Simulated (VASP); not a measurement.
# NdAlGe (I4_1md) in VASP: single point with PBEsol+U

Aim: the single point of NdAlGe with PBEsol+U.

Program: VASP 6.6.1. These are calculated values, not measurements. Logs are shortened: lines on timing, memory, paths and dates and some standing lists are left out, and cuts for length are marked.

### Step 1. The cell of the first run

The structure is tetragonal, space group I4_1md (No. 109). Conventional cell: a = 4.201 Å, b = 4.201 Å, c = 14.662 Å, α = 90.00°, β = 90.00°, γ = 90.00°. Within 4.3 Å of Nd (site symmetry 2mm) lie 6 Ge at 3.20 to 3.24 Å and 6 Al at 3.21 to 3.22 Å and 8 Nd at 4.20 to 4.22 Å. Within 3.3 Å of Al (site symmetry 2mm) lie 3 Ge at 2.43 to 2.44 Å and 6 Nd at 3.21 to 3.22 Å. Within 3.3 Å of Ge (site symmetry 2mm) lie 3 Al at 2.43 to 2.44 Å and 6 Nd at 3.20 to 3.24 Å.

### Step 2. Single point, PBEsol+U, collinear spin, ferromagnetic start

INCAR reads:

```
SYSTEM = NdAlGe
PREC = Accurate
ENCUT = 520
EDIFF = 1E-7
ISMEAR = 0
SIGMA = 0.1
LREAL = .FALSE.
LASPH = .TRUE.
NELM = 150
ALGO = Normal
ISIF = 2
LWAVE = .FALSE.
LCHARG = .FALSE.
ISPIN = 2
MAGMOM = 3 3 0 0 0 0
LORBIT = 11
LMAXMIX = 6
LDAU = .TRUE.
LDAUTYPE = 2
LDAUL = 3 -1 -1
LDAUU = 5 0 0
LDAUJ = 0 0 0
LDAUPRINT = 1
GGA = PS
NBANDS = 44
KPAR = 4
```

KPOINTS reads:

```
Automatic mesh
0
G
  10 10 10
  0 0 0
```

POSCAR reads:

```
NdAlGe
1.0
   -2.1004861725      2.1004861725      7.3311759721
    2.1004861725     -2.1004861725      7.3311759721
    2.1004861725      2.1004861725     -7.3311759721
Nd Al Ge
2 2 2
Direct
    0.9188102048      0.4188102048      0.5000000000
    0.1688102048      0.1688102048      0.0000000000
    0.3346454281      0.8346454281      0.5000000000
    0.5846454281      0.5846454281      0.0000000000
    0.5002286822      0.0002286822      0.5000000000
    0.7502286822      0.7502286822      0.0000000000
```

Potentials or basis: VASP PAW PBE potentials, release 64 (Nd, Al, Ge_d).

Launch:

```bash
$ cat potpaw_PBE.64/Nd/POTCAR potpaw_PBE.64/Al/POTCAR potpaw_PBE.64/Ge_d/POTCAR > POTCAR
$ mpirun -np 4 vasp_std > vasp.out
```

OUTCAR:

```text
SYSTEM = NdAlGe
   PREC = Accurate
   ENCUT = 520
   EDIFF = 1E-7
   ISMEAR = 0
   LREAL = .FALSE.
   LASPH = .TRUE.
   NELM = 150
   ISIF = 2
   ISPIN = 2
   LORBIT = 11
   GGA = PS

 ion  position               nearest neighbor table
   1  0.919  0.419  0.500-   5 3.20   5 3.20   5 3.20   5 3.20   4 3.21   4 3.21   3 3.22   3 3.22
                             3 3.22   3 3.22
   2  0.169  0.169  0.000-   6 3.20   6 3.20   6 3.20   6 3.20   3 3.21   3 3.21   4 3.22   4 3.22
                             4 3.22   4 3.22
   3  0.335  0.835  0.500-   5 2.43   6 2.44   6 2.44   2 3.21   2 3.21   1 3.22   1 3.22   1 3.22
                             1 3.22
   4  0.585  0.585  0.000-   6 2.43   5 2.44   5 2.44   1 3.21   1 3.21   2 3.22   2 3.22   2 3.22
                             2 3.22
   5  0.500  0.000  0.500-   3 2.43   4 2.44   4 2.44   1 3.20   1 3.20   1 3.20   1 3.20
   6  0.750  0.750  0.000-   4 2.43   3 2.44   3 2.44   2 3.20   2 3.20   2 3.20   2 3.20

  LATTYP: Found a body centered tetragonal cell.
 ALAT       =     4.2009723450
 C/A-ratio  =     3.4902281520

  Lattice vectors:

 A1 = (  -2.1004861725,   2.1004861725,   7.3311759721)
 A2 = (   2.1004861725,  -2.1004861725,   7.3311759721)
 A3 = (   2.1004861725,   2.1004861725,  -7.3311759721)

Analysis of symmetry for initial positions (statically):
=====================================================================
 Subroutine PRICEL returns:
 Original cell was already a primitive cell.

 Routine SETGRP: Setting up the symmetry group for a
 body centered tetragonal supercell.

 Subroutine GETGRP returns: Found  8 space group operations
 (whereof  4 operations were pure point group operations)
 out of a pool of 16 trial point group operations.

The static configuration has the point symmetry C_2v.
 The point group associated with its full space group is C_4v.

Analysis of symmetry for dynamics (positions and initial velocities):
=====================================================================
 Subroutine PRICEL returns:
 Original cell was already a primitive cell.

 Routine SETGRP: Setting up the symmetry group for a
 body centered tetragonal supercell.

 Subroutine GETGRP returns: Found  8 space group operations
 (whereof  4 operations were pure point group operations)
 out of a pool of 16 trial point group operations.

The dynamic configuration has the point symmetry C_2v.
 The point group associated with its full space group is C_4v.

Analysis of structural, dynamic, and magnetic symmetry:
=====================================================================
 Subroutine PRICEL returns:
 Original cell was already a primitive cell.

 Routine SETGRP: Setting up the symmetry group for a
 body centered tetragonal supercell.

 Subroutine GETGRP returns: Found  8 space group operations
 (whereof  4 operations were pure point group operations)
 out of a pool of 16 trial point group operations.

[... 202 lines left out ...]
 -0.0037  0.0000  0.0094  0.0000  0.0000  0.0000  0.0000
  0.0000  0.0000  0.0000  0.9747  0.0000  0.0001  0.0000
  0.0000  0.0000  0.0000  0.0000  0.0714  0.0000  0.2410
  0.0000  0.0000  0.0000  0.0001  0.0000  0.9747  0.0000
  0.0000  0.0000  0.0000  0.0000  0.2410  0.0000  0.9088

spin component  2

  0.0038  0.0000 -0.0007  0.0000  0.0000  0.0000  0.0000
  0.0000  0.0049  0.0000  0.0000  0.0000  0.0000  0.0000
 -0.0007  0.0000  0.0036  0.0000  0.0000  0.0000  0.0000
  0.0000  0.0000  0.0000  0.0031  0.0000 -0.0004  0.0000
  0.0000  0.0000  0.0000  0.0000  0.0025  0.0000 -0.0001
  0.0000  0.0000  0.0000 -0.0004  0.0000  0.0028  0.0000
  0.0000  0.0000  0.0000  0.0000 -0.0001  0.0000  0.0028

 occupancies and eigenvectors

  o =  0.0025  v =  0.0000  0.0000  0.0000  0.0000  0.0000  0.0000  0.0000  0.0000  0.0000  0.0000  0.0000 -0.9229  0.0000 -0.3850      0.0000  0.0000  0.0000  0.0000  0.0000  0.0000  0.0000  0.0000  0.0000  0.0000  0.0000  0.0000  0.0000  0.0000
  o =  0.0025  v =  0.0000  0.0000  0.0000  0.0000  0.0000  0.0000  0.0000  0.0000  0.0000  0.0000 -0.5723  0.0000 -0.8200  0.0000      0.0000  0.0000  0.0000  0.0000  0.0000  0.0000  0.0000  0.0000  0.0000  0.0000  0.0000  0.0000  0.0000  0.0000
  o =  0.0029  v =  0.0000  0.0000  0.0000  0.0000  0.0000  0.0000  0.0000  0.0000  0.0000  0.0000  0.0000 -0.3850  0.0000  0.9229      0.0000  0.0000  0.0000  0.0000  0.0000  0.0000  0.0000  0.0000  0.0000  0.0000  0.0000  0.0000  0.0000  0.0000
  o =  0.0029  v =  0.0000  0.0000  0.0000  0.0000  0.0000  0.0000  0.0000 -0.6487  0.0000 -0.7610  0.0000  0.0000  0.0000  0.0000      0.0000  0.0000  0.0000  0.0000  0.0000  0.0000  0.0000  0.0000  0.0000  0.0000  0.0000  0.0000  0.0000  0.0000
  o =  0.0034  v =  0.0000  0.0000  0.0000  0.0000  0.0000  0.0000  0.0000  0.0000  0.0000  0.0000 -0.8200  0.0000  0.5723  0.0000      0.0000  0.0000  0.0000  0.0000  0.0000  0.0000  0.0000  0.0000  0.0000  0.0000  0.0000  0.0000  0.0000  0.0000
  o =  0.0045  v =  0.0000  0.0000  0.0000  0.0000  0.0000  0.0000  0.0000 -0.7610  0.0000  0.6487  0.0000  0.0000  0.0000  0.0000      0.0000  0.0000  0.0000  0.0000  0.0000  0.0000  0.0000  0.0000  0.0000  0.0000  0.0000  0.0000  0.0000  0.0000
  o =  0.0049  v =  0.0000  0.0000  0.0000  0.0000  0.0000  0.0000  0.0000  0.0000  1.0000  0.0000  0.0000  0.0000  0.0000  0.0000      0.0000  0.0000  0.0000  0.0000  0.0000  0.0000  0.0000  0.0000  0.0000  0.0000  0.0000  0.0000  0.0000  0.0000
  o =  0.0063  v = -0.6396  0.0000 -0.7687  0.0000  0.0000  0.0000  0.0000  0.0000  0.0000  0.0000  0.0000  0.0000  0.0000  0.0000      0.0000  0.0000  0.0000  0.0000  0.0000  0.0000  0.0000  0.0000  0.0000  0.0000  0.0000  0.0000  0.0000  0.0000
  o =  0.0070  v =  0.0000  0.0000  0.0000 -0.0000 -0.9661  0.0000  0.2581  0.0000  0.0000  0.0000  0.0000  0.0000  0.0000  0.0000      0.0000  0.0000  0.0000  0.0000  0.0000  0.0000  0.0000  0.0000  0.0000  0.0000  0.0000  0.0000  0.0000  0.0000
  o =  0.0139  v =  0.7687  0.0000 -0.6396  0.0000  0.0000  0.0000  0.0000  0.0000  0.0000  0.0000  0.0000  0.0000  0.0000  0.0000      0.0000  0.0000  0.0000  0.0000  0.0000  0.0000  0.0000  0.0000  0.0000  0.0000  0.0000  0.0000  0.0000  0.0000
  o =  0.0176  v = -0.0000  1.0000  0.0000  0.0000  0.0000  0.0000  0.0000  0.0000  0.0000  0.0000  0.0000  0.0000  0.0000  0.0000      0.0000  0.0000  0.0000  0.0000  0.0000  0.0000  0.0000  0.0000  0.0000  0.0000  0.0000  0.0000  0.0000  0.0000
  o =  0.9732  v =  0.0000  0.0000  0.0000  0.0000  0.2581 -0.0000  0.9661  0.0000  0.0000  0.0000  0.0000  0.0000  0.0000  0.0000      0.0000  0.0000  0.0000  0.0000  0.0000  0.0000  0.0000  0.0000  0.0000  0.0000  0.0000  0.0000  0.0000  0.0000
  o =  0.9746  v =  0.0000  0.0000  0.0000 -0.5665  0.0000  0.8240  0.0000  0.0000  0.0000  0.0000  0.0000  0.0000  0.0000  0.0000      0.0000  0.0000  0.0000  0.0000  0.0000  0.0000  0.0000  0.0000  0.0000  0.0000  0.0000  0.0000  0.0000  0.0000
  o =  0.9748  v =  0.0000  0.0000  0.0000 -0.8240 -0.0000 -0.5665 -0.0000  0.0000  0.0000  0.0000  0.0000  0.0000  0.0000  0.0000      0.0000  0.0000  0.0000  0.0000  0.0000  0.0000  0.0000  0.0000  0.0000  0.0000  0.0000  0.0000  0.0000  0.0000

 number of electron      62.0000022 magnetization       6.1190680

 Free energy of the ion-electron system (eV)
  ---------------------------------------------------
  ext. energy  EPLUGINS =         0.00000000
  ---------------------------------------------------
  free energy    TOTEN  =       -34.00337299 eV

  energy without entropy =      -33.99643603  energy(sigma->0) =      -33.99990451

 E-fermi :   6.5322     XC(G=0): -10.7859

 val. band max:        6.5233941788   @ k =  -0.1000   0.4000   0.1000
 cond. band min:       6.5368822819   @ k =  -0.1000  -0.4000   0.1000
 fundamental gap:      0.0134881031
 Fermi energy:         6.5322273462

 spin component 1

 k-point     1 :       0.0000    0.0000    0.0000
  band No.  band energies     occupation
      1     -31.6490      1.00000
      2     -31.6345      1.00000
      3     -17.8815      1.00000
      4     -17.8794      1.00000
      5     -17.8765      1.00000
      6     -17.8765      1.00000
[... 2201 lines left out ...]
     42       9.6451      0.00000
     43       9.7609      0.00000

 [... further k-points ...]

 [bands above 43 left out]

------------------------ aborting loop because EDIFF is reached ----------------------------------------

  FORCE on cell =-STRESS in cart. coord.  units (eV):
  Direction    XX          YY          ZZ          XY          YZ          ZX
  --------------------------------------------------------------------------------------
  -------------------------------------------------------------------------------------
  Total        0.4124403      0.4124403     -0.1511799      0.0000000      0.0000000      0.0000000
  in kB        5.1073822      5.1073822     -1.8721104      0.0000000      0.0000000      0.0000000
  external PRESSURE =       2.7808847 kB  Pullay stress =       0.0000000 kB

 VOLUME and BASIS-vectors are now :
 -----------------------------------------------------------------------------
  energy-cutoff  :      520.00
  volume of cell :      129.38
      direct lattice vectors                 reciprocal lattice vectors
    -2.100486173  2.100486173  7.331175972     0.000000000  0.238040129  0.068201882
     2.100486173 -2.100486173  7.331175972     0.238040129  0.000000000  0.068201882
     2.100486173  2.100486173 -7.331175972     0.238040129  0.238040129  0.000000000

 POSITION                                       TOTAL-FORCE (eV/Angst)
 -----------------------------------------------------------------------------------
      0.00000      2.10049      6.14074        -0.000000     -0.000000     -0.018589
      0.00000      0.00000      2.47515         0.000000      0.000000     -0.018589
      2.10049      0.00000      4.90669        -0.000000     -0.000000     -0.000803
      0.00000      0.00000      8.57228        -0.000000     -0.000000     -0.000803
      0.00000      2.10049      0.00335         0.000000     -0.000000      0.019393
      0.00000      0.00000     11.00012        -0.000000      0.000000      0.019393
 -----------------------------------------------------------------------------------
    total drift:                                0.000004      0.000004     -0.001094

  FREE ENERGIE OF THE ION-ELECTRON SYSTEM (eV)
  ---------------------------------------------------
  free  energy   TOTEN  =       -34.0033729902 eV

  energy  without entropy=      -33.9964360263  energy(sigma->0) =      -33.99990451

 total charge

# of ion       s       p       d       f       tot
--------------------------------------------------
    1        1.963   5.326   0.667   2.988  10.944
    2        1.963   5.326   0.667   2.988  10.944
    3        0.412   0.418   0.000   0.000   0.829
    4        0.412   0.418   0.000   0.000   0.829
    5        1.101   1.386  10.010   0.000  12.497
    6        1.101   1.386  10.010   0.000  12.497
--------------------------------------------------
tot          6.952  14.259  21.354   5.976  48.542

 magnetization (x)

# of ion       s       p       d       f       tot
--------------------------------------------------
    1       -0.011  -0.114   0.048   2.942   2.864
    2       -0.011  -0.114   0.048   2.942   2.864
    3       -0.003  -0.004   0.000   0.000  -0.006
    4       -0.003  -0.004   0.000   0.000  -0.006
    5       -0.004  -0.018   0.001   0.000  -0.022
    6       -0.004  -0.018   0.001   0.000  -0.022
--------------------------------------------------
tot         -0.036  -0.271   0.097   5.883   5.673
```

Run time: 64 min. Hardware: 4 MPI ranks of AMD EPYC 7R43 (Zen 3), shared host; peak memory 1.4 GiB.

Results:

```
Free energy                                           : -34.0034 eV
Pressure                                              : 0.3 GPa
Largest force                                         : 0.019 eV/Å
Net moment                                            : 6.12 μB per cell
Site moments                                          : Nd +2.86; Al -0.01; Ge -0.02 μB
Valence electrons inside the program's atomic spheres : Nd 10.94; Al 0.83; Ge 12.50
```

Forces in eV/Å, atoms in the order of the input:
```
Nd   0.000  0.000 -0.019
Nd   0.000  0.000 -0.019
Al   0.000  0.000 -0.001
Al   0.000  0.000 -0.001
Ge   0.000  0.000  0.019
Ge   0.000  0.000  0.019
```

Eigenvalues of the final occupation matrices:
```tsv
site	spin	trace	eigenvalues
site 1 f	1	2.97	0.01 0.01 0.01 0.02 0.97 0.97 0.97
site 1 f	2	0.02	0.00 0.00 0.00 0.00 0.00 0.00 0.00
site 2 f	1	2.97	0.01 0.01 0.01 0.02 0.97 0.97 0.97
site 2 f	2	0.02	0.00 0.00 0.00 0.00 0.00 0.00 0.00
```

Caveat: the magnetic or orbital state may not be the lowest; the PAW data sets were made with another functional, which shifts forces and pressure a little; spin-orbit coupling is left out, which moves the levels of the heavy elements.
